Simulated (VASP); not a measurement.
# BaSbO3 in VASP: work function with PBE

Aim: the work function of BaSbO3 with PBE.

All numbers are computed with VASP 6.6.1; they aren't measurements. Logs are shortened: lines on timing, memory, paths and dates and some standing lists are left out, and cuts for length are marked.

## (1) The undisturbed slab

The cell holds a slab with vacuum, 10 atoms: a = 5.304 Å, b = 5.304 Å, c = 20.760 Å, α = 90.00°, β = 90.00°, γ = 120.00°.

## (2) Work function, PBE (the (0 0 1) slab of BaSb2O6, cut from the database cell, not relaxed)

The input, INCAR:

```
PREC = Accurate
ENCUT = 520
EDIFF = 1E-7
ISMEAR = 0
SIGMA = 0.05
LREAL = False
LASPH = True
NELM = 80
ALGO = Fast
ISIF = 2
LWAVE = False
LCHARG = True
LDIPOL = True
IDIPOL = 3
DIPOL = 0.5 0.5 0.500
GGA = PE
LELF = True
LVHAR = True
LVACPOTAV = True
```

The input, KPOINTS:

```
regular mesh
0
Gamma
  6 6 1
```

The input, POSCAR:

```
BaSbO3
1.0
    5.3035989904      0.0000000000      0.0000000000
   -2.6517994952      4.5930514572      0.0000000000
    0.0000000000      0.0000000000     20.7602000000
Ba O Sb
2 6 2
Direct
    0.0000000000      0.0000000000      0.3612681959
    0.0000000000      0.0000000000      0.6387318041
    0.0000000000      0.3875000000      0.4489189497
    0.6125000000      0.6125000000      0.4489189497
    0.3875000000      0.0000000000      0.4489189497
    0.3875000000      0.3875000000      0.5510810503
    0.0000000000      0.6125000000      0.5510810503
    0.6125000000      0.0000000000      0.5510810503
    0.3333333333      0.6666666666      0.5000000000
    0.6666666667      0.3333333334      0.5000000000
```

Potentials or basis: VASP PAW PBE potentials, release 64 (Ba_sv, O, Sb).

Started as:

```sh
> cat potpaw_PBE.64/Ba_sv/POTCAR potpaw_PBE.64/O/POTCAR potpaw_PBE.64/Sb/POTCAR > POTCAR
> mpirun -np 1 vasp_std > vasp.out
```

OUTCAR:

```text
PREC = Accurate
   ENCUT = 520
   EDIFF = 1E-7
   ISMEAR = 0
   LREAL = False
   LASPH = True
   NELM = 80
   ISIF = 2
   GGA = PE

 ion  position               nearest neighbor table
   1  0.000  0.000  0.361-   5 2.74   4 2.74   3 2.74   9 4.20  10 4.20  10 4.20   9 4.20  10 4.20
                             9 4.20
   2  0.000  0.000  0.639-   8 2.74   7 2.74   6 2.74   9 4.20  10 4.20  10 4.20   9 4.20  10 4.20
                             9 4.20
   3  0.000  0.388  0.449-   9 1.96  10 1.96   1 2.74
   4  0.612  0.612  0.449-  10 1.96   9 1.96   1 2.74
   5  0.388  0.000  0.449-   9 1.96  10 1.96   1 2.74
   6  0.388  0.388  0.551-   9 1.96  10 1.96   2 2.74
   7  0.000  0.612  0.551-  10 1.96   9 1.96   2 2.74
   8  0.612  0.000  0.551-  10 1.96   9 1.96   2 2.74
   9  0.333  0.667  0.500-   3 1.96   6 1.96   7 1.96   4 1.96   5 1.96   8 1.96  10 3.06  10 3.06
                            10 3.06   2 4.20   1 4.20   1 4.20   2 4.20   2 4.20   1 4.20
  10  0.667  0.333  0.500-   7 1.96   4 1.96   3 1.96   6 1.96   8 1.96   5 1.96   9 3.06   9 3.06
                             9 3.06   1 4.20   2 4.20   1 4.20   2 4.20   1 4.20   2 4.20

  LATTYP: Found a hexagonal cell.
 ALAT       =     5.3035989904
 C/A-ratio  =     3.9143608025

  Lattice vectors:

 A1 = (   5.3035989904,   0.0000000000,   0.0000000000)
 A2 = (  -2.6517994952,   4.5930514572,   0.0000000000)
 A3 = (   0.0000000000,   0.0000000000,  20.7602000000)

Analysis of symmetry for initial positions (statically):
=====================================================================
 Subroutine PRICEL returns:
 Original cell was already a primitive cell.

 Routine SETGRP: Setting up the symmetry group for a
 hexagonal supercell.

 Subroutine GETGRP returns: Found 12 space group operations
 (whereof 12 operations were pure point group operations)
 out of a pool of 24 trial point group operations.

The static configuration has the point symmetry D_3d.

Analysis of symmetry for dynamics (positions and initial velocities):
=====================================================================
 Subroutine PRICEL returns:
 Original cell was already a primitive cell.

 Routine SETGRP: Setting up the symmetry group for a
 hexagonal supercell.

 Subroutine GETGRP returns: Found 12 space group operations
 (whereof 12 operations were pure point group operations)
 out of a pool of 24 trial point group operations.

The dynamic configuration has the point symmetry D_3d.

 Subroutine INISYM returns: Found 12 space group operations
 (whereof 12 operations are pure point group operations),
 and found     1 'primitive' translations

----------------------------------------------------------------------------------------

                                     Primitive cell

  volume of cell :     505.7123

  direct lattice vectors                    reciprocal lattice vectors
     5.303598990  0.000000000  0.000000000     0.188551209  0.108860091  0.000000000
    -2.651799495  4.593051457  0.000000000     0.000000000  0.217720182  0.000000000
     0.000000000  0.000000000 20.760200000     0.000000000  0.000000000  0.048169093

  length of vectors
     5.303598990  5.303598990 20.760200000     0.217720182  0.217720182  0.048169093

  position of ions in fractional coordinates (direct lattice)
     0.000000000  0.000000000  0.361268196
     0.000000000  0.000000000  0.638731804
     0.000000000  0.387500000  0.448918950
     0.612500000  0.612500000  0.448918950
     0.387500000  0.000000000  0.448918950
     0.387500000  0.387500000  0.551081050
     0.000000000  0.612500000  0.551081050
     0.612500000  0.000000000  0.551081050
     0.333333333  0.666666667  0.500000000
     0.666666667  0.333333333  0.500000000

  ion indices of the primitive-cell ions
   primitive index   ion index
                 1           1
                 2           2
                 3           3
                 4           4
                 5           5
                 6           6
                 7           7
                 8           8
                 9           9
                10          10

----------------------------------------------------------------------------------------

 KPOINTS: regular mesh

Automatic generation of k-mesh.
 Grid dimensions read from file:
 generate k-points for:    6    6    1

 Generating k-lattice:

  Cartesian coordinates                     Fractional coordinates (reciprocal lattice)
     0.031425201  0.018143349  0.000000000     0.166666667 -0.000000000  0.000000000
     0.000000000  0.036286697  0.000000000     0.000000000  0.166666667  0.000000000
     0.000000000  0.000000000  0.048169093     0.000000000  0.000000000  1.000000000

  Length of vectors
     0.036286697  0.036286697  0.048169093

  Shift w.r.t. Gamma in fractional coordinates (k-lattice)
     0.000000000  0.000000000  0.000000000

 Subroutine IBZKPT returns following result:
 ===========================================

 Found      7 irreducible k-points:

 Following reciprocal coordinates:
            Coordinates               Weight
  0.000000  0.000000  0.000000      1.000000
  0.166667 -0.000000  0.000000      6.000000
  0.333333  0.000000  0.000000      6.000000
  0.500000  0.000000  0.000000      3.000000
  0.166667  0.166667  0.000000      6.000000
  0.333333  0.166667  0.000000     12.000000
  0.333333  0.333333  0.000000      2.000000
   k-points           NKPTS =      7   k-points in BZ     NKDIM =      7   number of bands    NBANDS=     39
   number of dos      NEDOS =    301   number of ions     NIONS =     10
   total plane-waves  NPLWV = 256000
   dimension x,y,z NGX =    40 NGY =   40 NGZ =  160
   dimension x,y,z NGXF=    80 NGYF=   80 NGZF=  320
   ions per type =               2   6   2
   NGX,Y,Z   is equivalent  to a cutoff of  12.54, 12.54, 12.81 a.u.
   NGXF,Y,Z  is equivalent  to a cutoff of  25.08, 25.08, 25.63 a.u.
 SYSTEM =  unknown system
   PREC   = accura    normal or accurate (medium, high low for compatibility)
   ISTART =      0    job   : 0-new  1-cont  2-samecut
   ICHARG =      2    charge: 1-file 2-atom 10-const
   ISPIN  =      1    spin polarized calculation?
   LNONCOLLINEAR =      F non collinear calculations
   LSORBIT =      F    spin-orbit coupling
   LASPH  =      T    aspherical Exc in radial PAW
   ENCUT  =  520.0 eV  38.22 Ry    6.18 a.u.   9.86  9.86 38.60*2*pi/ulx,y,z
   NELM   =     80;   NELMIN=  2; NELMDL= -5     # of ELM steps
   EDIFF  = 0.1E-06   stopping-criterion for ELM
   LREAL  =      F    real-space projection
   EDIFFG = 0.1E-05   stopping-criterion for IOM
   NSW    =      0    number of steps for IOM
   IBRION =     -1    ionic relax: 0-MD 1-quasi-New 2-CG
   NFREE  =      0    steps in history (QN), initial steepest desc. (CG)
   ISIF   =      2    stress and relaxation
   ISYM   =      2    0-nonsym 1-usesym 2-fastsym
   POTIM  = 0.5000    time-step for ionic-motion
   TEBEG  =    0.0;   TEEND  =   0.0 temperature during run
   PSTRESS=    0.0 pullay stress
   NELECT =      66.0000    total number of electrons
   NUPDOWN=      -1.0000    fix difference up-down
   EMIN   =  10.00;   EMAX   =-10.00  energy-range for DOS
   EFERMI =   0.00;   METHOD = LEGACY
   ISMEAR =     0;   SIGMA  =   0.05  broadening in eV -4-tet -1-fermi 0-gaus
   EFERMI_NEDOS =   21; number of points for ismear=-14 and -15
   IALGO  =     68    algorithm
   IMIX   =      4    mixing-type and parameters
     AMIX     =   0.40;   BMIX     =  1.00
     AMIX_MAG =   1.60;   BMIX_MAG =  1.00
  volume/ion in A,a.u.               =      50.57       341.27
  Fermi-wavevector in a.u.,A,eV,Ry     =   0.830402  1.569232  9.382132  0.689567
  Thomas-Fermi vector in A             =   1.943113
   LORBIT       =      0    0 simple, 1 ext, 2 COOP (PROOUT), +10 PAW based schemes
   GGA     = PE    functional components
   LHFCALC =     F    Hartree Fock is set to
   AEXX    =    0.0000 exact exchange contribution
   IVDW    =     0    specifies the selected vdW correction
   LEPSILON=     F    determine dielectric tensor
   LRPA    =     F    only Hartree local field effects (RPA)
 non-spin polarized calculation
 RMM-DIIS sequential band-by-band and
 Gauss-broadening in eV      SIGMA  =   0.05
  energy-cutoff  :      520.00
  volume of cell :      505.71
 maximum number of plane-waves:     13662
 NGX is ok and might be reduce to    40
   NGX = 19   NGY = 19   NGZ = 77

 dipolmoment           0.000000      0.000000     -0.000000 electrons x Angstroem

 number of electron      65.9999985 magnetization

 dipolmoment           0.000000      0.000000      0.000000 electrons x Angstroem

 Free energy of the ion-electron system (eV)
  ---------------------------------------------------
  ext. energy  EPLUGINS =         0.00000000
  ---------------------------------------------------
  free energy    TOTEN  =       -57.17152143 eV

  energy without entropy =      -57.16723019  energy(sigma->0) =      -57.16937581

 E-fermi :   0.6280     XC(G=0):  -4.5584

 val. band max:        0.6127324498   @ k =   0.3333   0.0000   0.0000
 cond. band min:       0.7406821795   @ k =   0.0000   0.0000   0.0000
 fundamental gap:      0.1279497296
 Fermi energy:         0.6279508080

 k-point     1 :       0.0000    0.0000    0.0000
  band No.  band energies     occupation
      1     -29.2338      2.00000
      2     -29.2326      2.00000
      3     -22.9612      2.00000
      4     -20.7376      2.00000
      5     -20.7376      2.00000
      6     -20.5311      2.00000
[... 31 lines left out ...]
     38       2.3890      0.00000
     39       2.9646      0.00000
[... 250 lines left out ...]
     38       2.3448      0.00000
     39       2.4204      0.00000

------------------------ aborting loop because EDIFF is reached ----------------------------------------

  FORCE on cell =-STRESS in cart. coord.  units (eV):
  Direction    XX          YY          ZZ          XY          YZ          ZX
  --------------------------------------------------------------------------------------
  -------------------------------------------------------------------------------------
  Total       11.4493621     11.4493621     12.1372916      0.0000000      0.0000000      0.0000000
  in kB       36.2734071     36.2734071     38.4528776      0.0000000      0.0000000      0.0000000
  external PRESSURE =      36.9998973 kB  Pullay stress =       0.0000000 kB

 VOLUME and BASIS-vectors are now :
 -----------------------------------------------------------------------------
  energy-cutoff  :      520.00
  volume of cell :      505.71
      direct lattice vectors                 reciprocal lattice vectors
     5.303598990  0.000000000  0.000000000     0.188551209  0.108860091  0.000000000
    -2.651799495  4.593051457  0.000000000     0.000000000  0.217720182  0.000000000
     0.000000000  0.000000000 20.760200000     0.000000000  0.000000000  0.048169093

 POSITION                                       TOTAL-FORCE (eV/Angst)
 -----------------------------------------------------------------------------------
      0.00000      0.00000      7.50000        -0.000000      0.000000      0.469539
      0.00000      0.00000     13.26020        -0.000000      0.000000     -0.469539
     -1.02757      1.77981      9.31965         0.632055     -1.094751     -2.355917
      1.62423      2.81324      9.31965         0.632055      1.094751     -2.355917
      2.05514      0.00000      9.31965        -1.264110      0.000000     -2.355917
      1.02757      1.77981     11.44055        -0.632055     -1.094751      2.355917
     -1.62423      2.81324     11.44055        -0.632055      1.094751      2.355917
      3.24845      0.00000     11.44055         1.264110     -0.000000      2.355917
     -0.00000      3.06203     10.38010        -0.000000     -0.000000     -0.000000
      2.65180      1.53102     10.38010        -0.000000      0.000000     -0.000000
 -----------------------------------------------------------------------------------
    total drift:                                0.000000      0.000000      0.000000

  FREE ENERGIE OF THE ION-ELECTRON SYSTEM (eV)
  ---------------------------------------------------
  free  energy   TOTEN  =       -57.1715214270 eV

  energy  without entropy=      -57.1672301928  energy(sigma->0) =      -57.16937581

 vacuum level on the upper side and lower side of the slab         3.505         3.505
```

Run time: 4.6 min. Hardware: 1 thread of AMD EPYC 9R45 (Zen 5), shared host; peak memory 0.61 GiB.

What came out:

```
Free energy                     : -57.1715 eV
Largest force                   : 2.674 eV/Å
Band gap on the k mesh          : none (metal or under the smearing width)
Work function of the upper face : 2.88 eV
Work function of the lower face : 2.88 eV
```

Forces on the atoms (eV/Å):
```
Ba   0.000  0.000  0.470
Ba   0.000  0.000 -0.470
O    0.632 -1.095 -2.356
O    0.632  1.095 -2.356
O   -1.264  0.000 -2.356
O   -0.632 -1.095  2.356
O   -0.632  1.095  2.356
O    1.264  0.000  2.356
Sb   0.000  0.000  0.000
Sb   0.000  0.000  0.000
```

Levels at points of the mesh, in eV from the Fermi level:
```tsv
k point	band 30	band 31	band 32	band 33	band 34	band 35	band 36	band 37	band 38	band 39
(0.00, 0.00, 0.00)	-4.77	-4.72	-4.72	-1.34	-0.65	0.11	1.18	1.30	1.76	2.34
(0.50, 0.00, 0.00)	-4.73	-4.63	-4.58	0.49	0.55	0.57	0.62	1.10	1.63	1.76
```
